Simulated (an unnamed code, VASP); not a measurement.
# Cross-check of CdCl2 between VASP and the unnamed code, part 2 of 2

Wanted: the spread between two codes on one cell, functional and k mesh.  The cell comes out of the VASP series on this material, whose earlier steps may have relaxed, scaled or displaced it; both programs get it as it stands.

VASP 6.6.1 and the unnamed code.

So far: Set-up; the unnamed code: band structure, HSE06.

## 3. VASP: band structure, HSE06

Level of this step: HSE06; plane waves and PAW (Cd, Cl) (VASP).

The same cell, functional, mesh and smearing now go to VASP, with its own data sets and cutoff.

Lines of VASP's logs that name or quote its potential files are left out.

Contents of INCAR:

```
SYSTEM = CdCl2
PREC = Accurate
ENCUT = 400
EDIFF = 1E-06
NELM = 100
ISMEAR = 0
SIGMA = 0.02
LREAL = .FALSE.
ALGO = Normal
LHFCALC = .TRUE.
AEXX = 0.25
GGA = PE
HFSCREEN = 0.2
LASPH = .TRUE.
NBANDS = 19
PRECFOCK = Fast
LORBIT = 11
LWAVE = .FALSE.
LCHARG = .FALSE.
KPAR = 4
ISIF = 2
```

Contents of POSCAR:

```
CdCl2
1.0
    1.9250000420      1.1113992930      5.8200000000
   -1.9250000420      1.1113992930      5.8200000000
    0.0000000000     -2.2227985850      5.8200000000
Cd Cl
1 2
Direct
    0.0000000000      0.0000000000      0.0000000000
    0.2525217022      0.2525217022      0.2525217022
    0.7474782978      0.7474782978      0.7474782978
```

Contents of KPOINTS:

```
Automatic mesh
0
Gamma
4 4 4
0 0 0
```

Contents of KPOINTS_OPT:

```
Line mode
8
Line-mode
Reciprocal
  0.00000000   0.00000000   0.00000000 GAMMA
  0.50000000   0.00000000   0.00000000 L

  0.50000000   0.00000000   0.00000000 L
  0.50000000   0.19097768  -0.19097768 B1

  0.80902232   0.50000000   0.19097768 B
  0.50000000   0.50000000   0.50000000 Z

  0.50000000   0.50000000   0.50000000 Z
  0.00000000   0.00000000   0.00000000 GAMMA

  0.00000000   0.00000000   0.00000000 GAMMA
  0.34548884   0.00000000  -0.34548884 X

  0.65451116   0.34548884   0.00000000 Q
  0.50000000   0.50000000   0.00000000 F

  0.50000000   0.50000000   0.00000000 F
  0.65451116   0.65451116   0.19097768 P1

  0.65451116   0.65451116   0.19097768 P1
  0.50000000   0.50000000   0.50000000 Z

  0.50000000   0.00000000   0.00000000 L
  0.80902232   0.34548884   0.34548884 P
```

Potentials, in the order of the species: Cd and Cl (PBE family, release 64).

Run with:

```bash
> mpirun -np 4 vasp_std
```

Numbers of over 12 decimals in the logs are rounded to 6 here.

The program printed:

```text
[banner, memory and clock lines left out]
running    4 mpi-ranks, on    1 nodes
 distrk:  each k-point on    1 cores,    4 groups
 distr:  one band on    1 cores,    1 groups

 POSCAR found type information on POSCAR CdCl
 POSCAR found :  2 types and       3 ions
 LDA part: xc-table for (Slater+PW92), standard interpolation
 found WAVECAR, reading the header
 POSCAR, INCAR and KPOINTS ok, starting setup
 FFT: planning ... GRIDC
 FFT: planning ... GRID_SOFT
 FFT: planning ... GRID
 reading WAVECAR
 the WAVECAR file was read successfully
 initial charge from wavefunction
 entering main loop
       N       E                     dE             d eps       ncg     rms          rms(c)
DAV:   1    -0.977850755778E+01   -0.97785E+01   -0.45474E-01   494   0.568E+00    0.150E+00
DAV:   2    -0.978389313686E+01   -0.53856E-02   -0.34609E-02   550   0.197E+00    0.911E-01
DAV:   3    -0.978255536869E+01    0.13378E-02   -0.32872E-03   620   0.571E-01    0.549E-01
DAV:   4    -0.978233361563E+01    0.22175E-03   -0.53596E-04   561   0.203E-01    0.335E-01
DAV:   5    -0.978228211090E+01    0.51505E-04   -0.69163E-05   536   0.756E-02    0.200E-01
DAV:   6    -0.978226331388E+01    0.18797E-04   -0.13820E-05   549   0.346E-02    0.119E-01
DAV:   7    -0.978225701132E+01    0.63026E-05   -0.52539E-06   554   0.196E-02    0.702E-02
DAV:   8    -0.978225496744E+01    0.20439E-05   -0.16700E-06   416   0.113E-02    0.416E-02
DAV:   9    -0.978225425828E+01    0.70916E-06   -0.64785E-07   256   0.732E-03
   1 F= -.97822543E+01 E0= -.97822543E+01  d E =-.154435E-26
 Start KPOINTS_OPT (optional k-point list driver)
k-point batch [1-13\72]
       N       E                     dE             ncg
DAV:   1     0.266899896900E+03   -0.70035E+04      502
DAV:   2    -0.213759697030E+04   -0.24045E+04      572
DAV:   3    -0.233668172796E+04   -0.19908E+03      570
DAV:   4    -0.234071782564E+04   -0.40361E+01      632
DAV:   5    -0.234076485244E+04   -0.47027E-01      656
DAV:   6    -0.234076553391E+04   -0.68146E-03      658
DAV:   7    -0.234076554742E+04   -0.13512E-04      643
DAV:   8    -0.234076554774E+04   -0.31924E-06      523
[...]
k-point batch [66-72\72]
       N       E                     dE             ncg
DAV:   1     0.243477442530E+04   -0.51453E+04      266
DAV:   2     0.111044022995E+04   -0.13243E+04      319
DAV:   3     0.100472248766E+04   -0.10572E+03      299
DAV:   4     0.100265226707E+04   -0.20702E+01      337
DAV:   5     0.100262595704E+04   -0.26310E-01      356
DAV:   6     0.100262557877E+04   -0.37827E-03      352
DAV:   7     0.100262557148E+04   -0.72857E-05      346
DAV:   8     0.100262557132E+04   -0.16367E-06      263
```

Parts of OUTCAR (step 3):

```text
ion  position               nearest neighbor table
   1  0.000  0.000  0.000-   3 2.63   3 2.63   2 2.63   2 2.63   3 2.63   2 2.63
   2  0.253  0.253  0.253-   1 2.63   1 2.63   1 2.63
   3  0.747  0.747  0.747-   1 2.63   1 2.63   1 2.63

  LATTYP: Found a trigonal (rhomboedric) cell.
 ALAT       =     6.2300267696
 COS(alpha) =     0.8090535200

 Subroutine GETGRP returns: Found 12 space group operations
 (whereof 12 operations were pure point group operations)

The static configuration has the point symmetry D_3d.

 Found     13 irreducible k-points:

   k-points           NKPTS =     13   k-points in BZ     NKDIM =     64   number of bands    NBANDS=     19

   dimension x,y,z NGX =    42 NGY =   42 NGZ =   42
   dimension x,y,z NGXF=    84 NGYF=   84 NGZF=   84

   ENCUT  =  400.0 eV  29.40 Ry    5.42 a.u.  10.16 10.16 10.16*2*pi/ulx,y,z

   NELECT =      26.0000    total number of electrons

 k-points in reciprocal lattice and weights: Automatic mesh
   0.00000000  0.00000000  0.00000000       0.016
   0.25000000 -0.00000000  0.00000000       0.094
   0.50000000 -0.00000000  0.00000000       0.047
   0.25000000  0.25000000  0.00000000       0.094
   0.50000000  0.25000000 -0.00000000       0.188
  -0.25000000  0.25000000  0.00000000       0.094
   0.50000000  0.50000000  0.00000000       0.047
   0.25000000  0.25000000  0.25000000       0.031
   0.50000000  0.25000000  0.25000000       0.094
  -0.25000000  0.25000000  0.25000000       0.094
   0.50000000  0.50000000  0.25000000       0.094
  -0.25000000  0.50000000  0.25000000       0.094
   0.50000000  0.50000000  0.50000000       0.016

  exchange ACFDT corr.  =         0.00000000  see jH, gK, PRB 81, 115126

 average (electrostatic) potential at core
       1 -33.3575       2 -90.0643       3 -90.0643

 E-fermi :  -1.1149

 k-point     1 :       0.0000    0.0000    0.0000
  band No.  band energies     occupation
    ...
      9      -1.9317      2.00000
     10      -1.9317      2.00000
     11      -1.4766      2.00000
     12      -1.4766      2.00000
     13      -1.4503      2.00000
     14       3.7041      0.00000
     15       6.2701      0.00000
     16       9.3348      0.00000
     17       9.3348      0.00000
     18      11.3897      0.00000
    ...

 k-point     2 :       0.2500   -0.0000    0.0000
  band No.  band energies     occupation
    ...
      9      -3.2037      2.00000
     10      -2.5662      2.00000
     11      -2.3905      2.00000
     12      -1.5400      2.00000
     13      -1.5378      2.00000
     14       5.1489      0.00000
     15       7.4564      0.00000
     16       8.5565      0.00000
     17      10.1987      0.00000
     18      10.5987      0.00000
    ...

 k-point     3 :       0.5000   -0.0000    0.0000
  band No.  band energies     occupation
    ...
      9      -4.0297      2.00000
     10      -2.8848      2.00000
     11      -2.8448      2.00000
     12      -1.9393      2.00000
     13      -1.5854      2.00000
     14       5.3512      0.00000
     15       7.6255      0.00000
     16       9.7671      0.00000
     17      10.1207      0.00000
     18      10.6182      0.00000
    ...

  Total        0.6571221      0.6571221      0.6674945     -0.0000000      0.0000000      0.0000000
  in kB       14.0922894     14.0922894     14.3147305     -0.0000000      0.0000000      0.0000000
  external PRESSURE =      14.1664364 kB  Pullay stress =       0.0000000 kB

  energy-cutoff  :      400.00
  volume of cell :       74.71
      direct lattice vectors                 reciprocal lattice vectors
     1.925000042  1.111399293  5.820000000     0.259740254  0.149961106  0.057273769
    -1.925000042  1.111399293  5.820000000    -0.259740254  0.149961106  0.057273769
     0.000000000 -2.222798585  5.820000000     0.000000000 -0.299922211  0.057273769

 POSITION                                       TOTAL-FORCE (eV/Angst)
 -----------------------------------------------------------------------------------
      0.00000      0.00000      0.00000        -0.000000     -0.000000     -0.000000
      0.00000      0.00000      4.40903         0.000000     -0.000000     -0.078805
      0.00000      0.00000     13.05097         0.000000      0.000000      0.078805
 -----------------------------------------------------------------------------------
    total drift:                                0.000000     -0.000000      0.000000

  FREE ENERGIE OF THE ION-ELECTRON SYSTEM (eV)
  ---------------------------------------------------
  free  energy   TOTEN  =        -9.7822542583 eV

  energy  without entropy=       -9.7822542583  energy(sigma->0) =       -9.78225426

 total charge
# of ion       s       p       d       tot
------------------------------------------
    1        0.297   0.235   9.657  10.189
    2        1.595   3.542   0.000   5.137
    3        1.595   3.542   0.000   5.137
--------------------------------------------------
tot          3.487   7.319   9.657  20.463

[... 3 further parts left out ...]
```

The run ends at a pressure of 1.42 GPa, with forces up to 0.079 eV/Å.

## 4. Comparison

Known differences besides the PAW data sets themselves: exact exchange at q = 0 is treated differently, which shows on coarse meshes; VASP keeps PBE cores, the unnamed code makes them for the functional; the data sets hold 34 valence electrons in the unnamed code (default PAW (the set named soft_2) files) and 26 in VASP; the cutoff is 420 eV in the unnamed code and 400 eV in VASP; VASP takes a coarser grid for exact exchange (PRECFOCK = Fast). Total energies have different zeros and are not compared.

The two programs side by side:

| quantity | unnamed code | VASP | difference |
| --- | --- | --- | --- |
| pressure (GPa) | 1.51 | 1.42 | +0.09 |
| gap over the path points (eV) | 4.972 | 4.966 | +0.006 |

Forces (eV/Å; atoms numbered as in POSCAR):

| atom | unnamed code x, y, z | VASP x, y, z |
| --- | --- | --- |
| Cd1 | 0.000, 0.000, 0.000 | 0.000, 0.000, 0.000 |
| Cl2 | 0.000, 0.000, -0.035 | 0.000, 0.000, -0.079 |
| Cl3 | 0.000, 0.000, 0.035 | 0.000, 0.000, 0.079 |

Levels at points of the path, from each program's valence-band top (eV; 4 filled, then empty):

| k (reciprocal lattice) | unnamed code | VASP |
| --- | --- | --- |
| 0.000 0.000 0.000 | -0.68 -0.22 -0.22 -0.20 4.97 7.52 10.55 | -0.67 -0.21 -0.21 -0.19 4.97 7.53 10.60 |
| 0.429 0.000 0.000 | -1.66 -1.54 -0.61 -0.32 6.64 8.85 11.01 | -1.66 -1.54 -0.61 -0.32 6.63 8.88 11.05 |
| 0.500 0.109 -0.109 | -2.13 -1.94 -0.49 -0.44 6.99 9.93 10.71 | -2.13 -1.94 -0.49 -0.44 6.98 9.97 10.75 |
| 0.677 0.500 0.323 | -1.50 -0.89 -0.68 -0.25 6.69 9.44 9.89 | -1.50 -0.88 -0.67 -0.25 6.68 9.44 9.92 |
| 0.429 0.429 0.429 | -0.80 -0.80 -0.10 -0.10 6.04 7.60 10.86 | -0.79 -0.79 -0.10 -0.10 6.04 7.61 10.91 |
| 0.000 0.000 0.000 | -0.68 -0.22 -0.22 -0.20 4.97 7.52 10.55 | -0.67 -0.21 -0.21 -0.19 4.97 7.53 10.60 |
| 0.296 0.000 -0.296 | -2.20 -1.97 -0.69 -0.20 7.02 9.74 10.74 | -2.20 -1.97 -0.69 -0.20 7.01 9.77 10.78 |
| 0.544 0.456 0.000 | -1.87 -1.22 -0.18 -0.04 6.18 8.30 10.35 | -1.87 -1.21 -0.18 -0.04 6.18 8.32 10.38 |
| 0.500 0.500 0.000 | -1.78 -1.22 -0.07 0.00 6.04 8.07 10.35 | -1.77 -1.21 -0.07 0.00 6.03 8.09 10.38 |
| 0.566 0.566 0.082 | -1.77 -1.22 -0.08 -0.04 6.07 8.12 10.37 | -1.76 -1.22 -0.08 -0.04 6.06 8.15 10.40 |

The forces differ by 21 meV/Å r.m.s., which is 55.9 % of the r.m.s. force of 0.04 eV/Å (both taken over all components). Among the levels compared (up to four filled and three empty ones at each point), filled levels agree within 13 meV and empty ones within 44 meV. The unnamed code's pressure holds a Pulay correction of 0.07 GPa; VASP's holds none.

## 5. Further runs

The difference is large enough to ask for its cause, so further runs change the set-up of one program at a time, as the table lists.

| run | r.m.s. force difference (meV/Å) |
| --- | --- |
| as above | 21 |
| cores kept as stored, as VASP does | 22 |
| norm-conserving potentials (cutoff 1071 eV) | 12 |

Wall times of the further runs, in the table's order: the unnamed code 38 s and the unnamed code 2.9 min, on 4 threads of Arm Neoverse V1, shared host.

## 6. Outcome

```yaml
r_m_s_force_difference_band_structure_hse06: 21 meV/Å
```

What this shows: The r.m.s. force difference is 21 meV/Å (band structure, HSE06), beyond the 12 meV/Å picked in this series as the mark of a large difference. For band structure, HSE06: norm-conserving potentials (cutoff 1071 eV) cuts the r.m.s. force difference from 21 to 12 meV/Å; whether that points to the cause isn't shown, since only the unnamed code's side was varied. 1 further run on this material is not shown. Differences of this kind measure data sets and numerical settings, not the functional's error against experiment.

[Lines on the potential files, build, host, timing and source positions are cut from VASP's logs without a mark.]

[Logs are printed without paths, hosts, clocks, repeated set-up lines and the standing remarks that a program may print on its own settings, such as how far it seeks lower states.]

[Hosts, paths, dates, database ids (printed as entryN), source tags and the programs' standing remarks are cut or masked in the printed files.]
